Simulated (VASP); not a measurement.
# CaS (Oldhamite): from the relaxed cell to its vibrations, part 2 of 2

What lattice, stiffness and vibrations does CaS (Oldhamite) have at one level of theory? The starting structure is a measured crystal structure from the Crystallography Open Database. All runs use LDA.

VASP 6.6.1.

So far. Step 3 (Elastic constants): The elastic tensor has C11 = 155.8, C12 = 23.7, C44 = 35.0 GPa; its Hill averages are a bulk modulus of 67.7 and a shear modulus of 45.2 GPa. Step 4 (Modes of the relaxed cell): The zone-centre modes at 21.619 Å³ an atom are T1u 242.5 cm⁻¹.

### 5. Modes at 0.97 of that volume

Level of this step: LDA; plane waves and PAW (Ca_sv, S) (VASP).

Shape and positions were first relaxed at this volume, in a run that isn't shown.

INCAR reads:

```
SYSTEM = CaS
PREC = Accurate
ENCUT = 500
EDIFF = 1E-08
NELM = 100
ISMEAR = 0
SIGMA = 0.03
LREAL = .FALSE.
ALGO = Normal
GGA = CA
NBANDS = 14
LORBIT = 11
LWAVE = .FALSE.
LCHARG = .FALSE.
KPAR = 4
IBRION = 8
LEPSILON = .TRUE.
LPEAD = .TRUE.
ISIF = 2
```

POSCAR reads:

```
CaS
1.0
    0.0000000000      2.7576147995      2.7576147995
    2.7576147995      0.0000000000      2.7576147995
    2.7576147995      2.7576147995      0.0000000000
Ca S
1 1
Direct
    0.0000000000      0.0000000000      0.0000000000
    0.5000000000      0.5000000000      0.5000000000
```

KPOINTS reads:

```
Automatic mesh
0
Gamma
14 14 14
0 0 0
```

Potentials, in the order of the species: Ca_sv and S (LDA family, release 64).

Command:

```
$ mpirun -np 4 vasp_std
```

Output:

```text
[... set-up lines as in an earlier step ...]
 entering main loop
       N       E                     dE             d eps       ncg     rms          rms(c)
DAV:   1     0.109750087992E+03    0.10975E+03   -0.76296E+03  2912   0.106E+03
DAV:   2    -0.683998667196E+01   -0.11659E+03   -0.11059E+03  3458   0.265E+02
DAV:   3    -0.114861172908E+02   -0.46461E+01   -0.46011E+01  3972   0.516E+01
DAV:   4    -0.117148542768E+02   -0.22874E+00   -0.22858E+00  4170   0.979E+00
[...]
DAV:  12    -0.114245652339E+02   -0.63005E-07   -0.38843E-07  4428   0.481E-03    0.392E-03
DAV:  13    -0.114245652212E+02    0.12685E-07   -0.71260E-08  3484   0.292E-03    0.896E-04
DAV:  14    -0.114245652189E+02    0.23565E-08   -0.84650E-09  2192   0.593E-04
   1 F= -.11424565E+02 E0= -.11424565E+02  d E =-.645749E-18
 Linear response reoptimize wavefunctions to high precision
DAV:   1    -0.114245652188E+02    0.25921E-10   -0.70287E-10  2226   0.230E-04
 Linear response to external field (no local field effect), progress :
  Direction:   1
[...]
RMM:  39    -0.399290435609E+00   -0.12274E-07    0.12730E-08  8240   0.648E-05    0.363E-05
 first order change of Fermi-energy  -0.33926E-02
 force on displaced ion       1 direction 1 :  -4.357   0.000   0.000
 Born effective charge ion    1 direction 1 :   2.353   0.000   0.000
 Linear response progress:
  Degree of freedom:   2/  2
       N       E                     dE             d eps       ncg     rms          rms(c)
RMM:   1    -0.116872436345E+00   -0.11687E+00   -0.88391E-02 16237   0.169E+00
RMM:   2    -0.106340218411E+00    0.10532E-01   -0.92294E-03 13334   0.508E-01    0.110E-01
RMM:   3    -0.106971715285E+00   -0.63150E-03   -0.85660E-04 13460   0.157E-01    0.400E-02
RMM:   4    -0.107675262392E+00   -0.70355E-03   -0.23551E-04 13087   0.665E-02    0.170E-02
[...]
RMM:  10    -0.107735242519E+00    0.16161E-06    0.66442E-06 16317   0.347E-04    0.665E-05
RMM:  11    -0.107735001799E+00    0.24072E-06   -0.21500E-07 16576   0.147E-04    0.231E-05
RMM:  12    -0.107735001408E+00    0.39080E-09    0.31500E-08 16484   0.640E-05    0.164E-05
 first order change of Fermi-energy   0.38822E-02
 force on displaced ion       2 direction 1 :  -4.365   0.000   0.000
 Born effective charge ion    2 direction 1 :  -2.354   0.000   0.000
 Born effective charges drift removed
 Linear response finished
```

Elapsed: 6.1 min, on 4 MPI ranks of Intel Xeon Platinum 8259CL at 2.50GHz (Skylake/Cascade Lake), shared host; peak memory 2.5 GiB; 24 min of CPU time.

From OUTCAR (step 5):

```text
  Total        0.5691650      0.5691650      0.5691650     -0.0000000     -0.0000000      0.0000000
  in kB       21.7429255     21.7429255     21.7429255     -0.0000000     -0.0000000      0.0000000
  external PRESSURE =      21.7429255 kB  Pullay stress =       0.0000000 kB

 POSITION                                       TOTAL-FORCE (eV/Angst)
 -----------------------------------------------------------------------------------
      0.00000      0.00000      0.00000         0.000000      0.000000      0.000000
      2.75761      2.75761      2.75761        -0.000000     -0.000000     -0.000000
 -----------------------------------------------------------------------------------
    total drift:                                0.000000      0.000000      0.000000

 MACROSCOPIC STATIC DIELECTRIC TENSOR (including local field effects in DFT)
 ------------------------------------------------------
           5.498673    -0.000000    -0.000000
           0.000000     5.498673     0.000000
           0.000000     0.000000     5.498673
 ------------------------------------------------------

 MACROSCOPIC STATIC DIELECTRIC TENSOR IONIC CONTRIBUTION
 ------------------------------------------------------
           5.479468     0.000000    -0.000000
           0.000000     5.479468     0.000000
          -0.000000     0.000000     5.479468
 ------------------------------------------------------

[... 1 part as in an earlier step ...]

[... 1 further part left out ...]
```

The zone-centre modes at 20.970 Å³ an atom are T1u 258.0 cm⁻¹.

### 6. Modes at 1.03 of that volume

Shape and positions were first relaxed at this volume, in a run that isn't shown.

INCAR is that of step 5.

POSCAR reads:

```
CaS
1.0
    0.0000000000      2.8133392028      2.8133392028
    2.8133392028      0.0000000000      2.8133392028
    2.8133392028      2.8133392028      0.0000000000
Ca S
1 1
Direct
    0.0000000000      0.0000000000      0.0000000000
    0.5000000000      0.5000000000      0.5000000000
```

KPOINTS is that of step 5.

Command:

```
$ mpirun -np 4 vasp_std
```

Output:

```text
[... set-up lines as in an earlier step ...]
 entering main loop
       N       E                     dE             d eps       ncg     rms          rms(c)
DAV:   1     0.107143983813E+03    0.10714E+03   -0.75467E+03  2912   0.104E+03
DAV:   2    -0.681383345500E+01   -0.11396E+03   -0.10817E+03  3488   0.260E+02
DAV:   3    -0.114908085116E+02   -0.46770E+01   -0.46341E+01  3886   0.511E+01
DAV:   4    -0.117203938812E+02   -0.22959E+00   -0.22936E+00  4240   0.986E+00
[...]
DAV:  11    -0.114261863418E+02   -0.33541E-05   -0.14068E-05  3286   0.372E-02    0.318E-03
DAV:  12    -0.114261863932E+02   -0.51333E-07   -0.50661E-07  4544   0.516E-03    0.294E-03
DAV:  13    -0.114261863873E+02    0.58508E-08   -0.41468E-08  3692   0.197E-03
   1 F= -.11426186E+02 E0= -.11426186E+02  d E =-.244827E-32
 Linear response reoptimize wavefunctions to high precision
DAV:   1    -0.114261863811E+02    0.62564E-08   -0.26234E-08  3610   0.103E-03
DAV:   2    -0.114261863811E+02   -0.82764E-10   -0.76963E-10  1780   0.243E-04
 Linear response to external field (no local field effect), progress :
[...]
RMM:  22    -0.401899453251E+00   -0.22841E-06   -0.81816E-07 16419   0.544E-04    0.886E-05
 first order change of Fermi-energy   0.19711E-03
 force on displaced ion       1 direction 1 :  -3.388   0.000   0.000
 Born effective charge ion    1 direction 1 :   2.360   0.000   0.000
 Linear response progress:
  Degree of freedom:   2/  2
       N       E                     dE             d eps       ncg     rms          rms(c)
RMM:   1    -0.116462763375E+00   -0.11646E+00   -0.78745E-02 16174   0.166E+00
RMM:   2    -0.106608782317E+00    0.98540E-02   -0.93624E-03 13298   0.505E-01    0.108E-01
RMM:   3    -0.107204750712E+00   -0.59597E-03   -0.81292E-04 13236   0.153E-01    0.386E-02
RMM:   4    -0.107869641432E+00   -0.66489E-03   -0.22244E-04 13069   0.640E-02    0.170E-02
[...]
RMM:  11    -0.107931073470E+00    0.19529E-06    0.51998E-08 16622   0.135E-04    0.107E-05
RMM:  12    -0.107930999111E+00    0.74358E-07    0.18667E-07 16405   0.593E-05    0.156E-05
RMM:  13    -0.107931001411E+00   -0.22996E-08    0.65119E-08 16569   0.284E-05    0.127E-06
 first order change of Fermi-energy  -0.23002E-02
 force on displaced ion       2 direction 1 :  -3.392   0.000   0.000
 Born effective charge ion    2 direction 1 :  -2.360   0.000   0.000
 Born effective charges drift removed
 Linear response finished
```

The job ended after 6.9 min (4 MPI ranks; peak memory 2.7 GiB; 27 min of CPU time).

OUTCAR, selected parts (step 6):

```text
  Total       -0.5259923     -0.5259923     -0.5259923      0.0000000      0.0000000      0.0000000
  in kB      -18.9231597    -18.9231597    -18.9231597      0.0000000      0.0000000      0.0000000
  external PRESSURE =     -18.9231597 kB  Pullay stress =       0.0000000 kB

 POSITION                                       TOTAL-FORCE (eV/Angst)
 -----------------------------------------------------------------------------------
      0.00000      0.00000      0.00000         0.000000     -0.000000      0.000000
      2.81334      2.81334      2.81334        -0.000000      0.000000     -0.000000
 -----------------------------------------------------------------------------------
    total drift:                               -0.000000      0.000000      0.000000

 MACROSCOPIC STATIC DIELECTRIC TENSOR (including local field effects in DFT)
 ------------------------------------------------------
           5.306424     0.000000    -0.000000
           0.000000     5.306424     0.000000
          -0.000000    -0.000000     5.306424
 ------------------------------------------------------

 MACROSCOPIC STATIC DIELECTRIC TENSOR IONIC CONTRIBUTION
 ------------------------------------------------------
           6.676168     0.000000     0.000000
           0.000000     6.676168     0.000000
           0.000000     0.000000     6.676168
 ------------------------------------------------------

[... 1 part as in an earlier step ...]

[... 1 further part left out ...]
```

The zone-centre modes at 22.267 Å³ an atom are T1u 227.5 cm⁻¹.

### 7. Comparison

```
                         run  volume (Å³/atom)    T1u  core minutes
                  relaxation            21.619      -         0.307
           elastic constants            21.619      -          17.0
   modes of the relaxed cell            21.619  242.5          32.1
modes at 0.97 of that volume             20.97  258.0          24.3
modes at 1.03 of that volume            22.267  227.5          27.4
```

Modes are in cm⁻¹, degenerate ones as one, matched by symmetry and order. A number in brackets counts the listed modes of one symmetry from the lowest. The symmetry labels come from an automatic analysis and can be wrong where levels nearly coincide. Core minutes are wall time times ranks of the run shown, on a shared host.

### 8. Results

```json
{
  "relaxed volume": "21.62 Å³/atom",
  "bulk modulus from two volumes": "67.7 GPa",
  "Hill shear modulus": "45.2 GPa",
  "mode T1u": "242.5 cm⁻¹",
  "Grüneisen parameter of T1u": "2.10"
}
```

In words: At the LDA level CaS (Oldhamite) relaxes to 21.62 Å³ an atom. The bulk modulus is 67.7 GPa from the pressures at two volumes and 67.7 GPa as the Hill average of the elastic tensor, so the two routes agree. The mode Grüneisen parameters, from the cells at 0.97 and 1.03 of the volume, come to 2.10 (T1u). The dielectric constants and Born charges in the logs aren't compared here; at a small gap they can be far off, and in a run without a gap they mean nothing. The frequencies are harmonic, and the splitting of polar modes by their long-range field is left out. All values are for a static lattice. Further runs on this material are not shown.

[Lines on the potential files, build, host, timing and source positions are cut from VASP's logs without a mark.]

[Logs are printed without paths, hosts, clocks, repeated set-up lines and the standing remarks that a program may print on its own settings, such as how far it seeks lower states.]

[Hosts, paths, dates, database ids (printed as entryN), source tags and the programs' standing remarks are cut or masked in the printed files.]
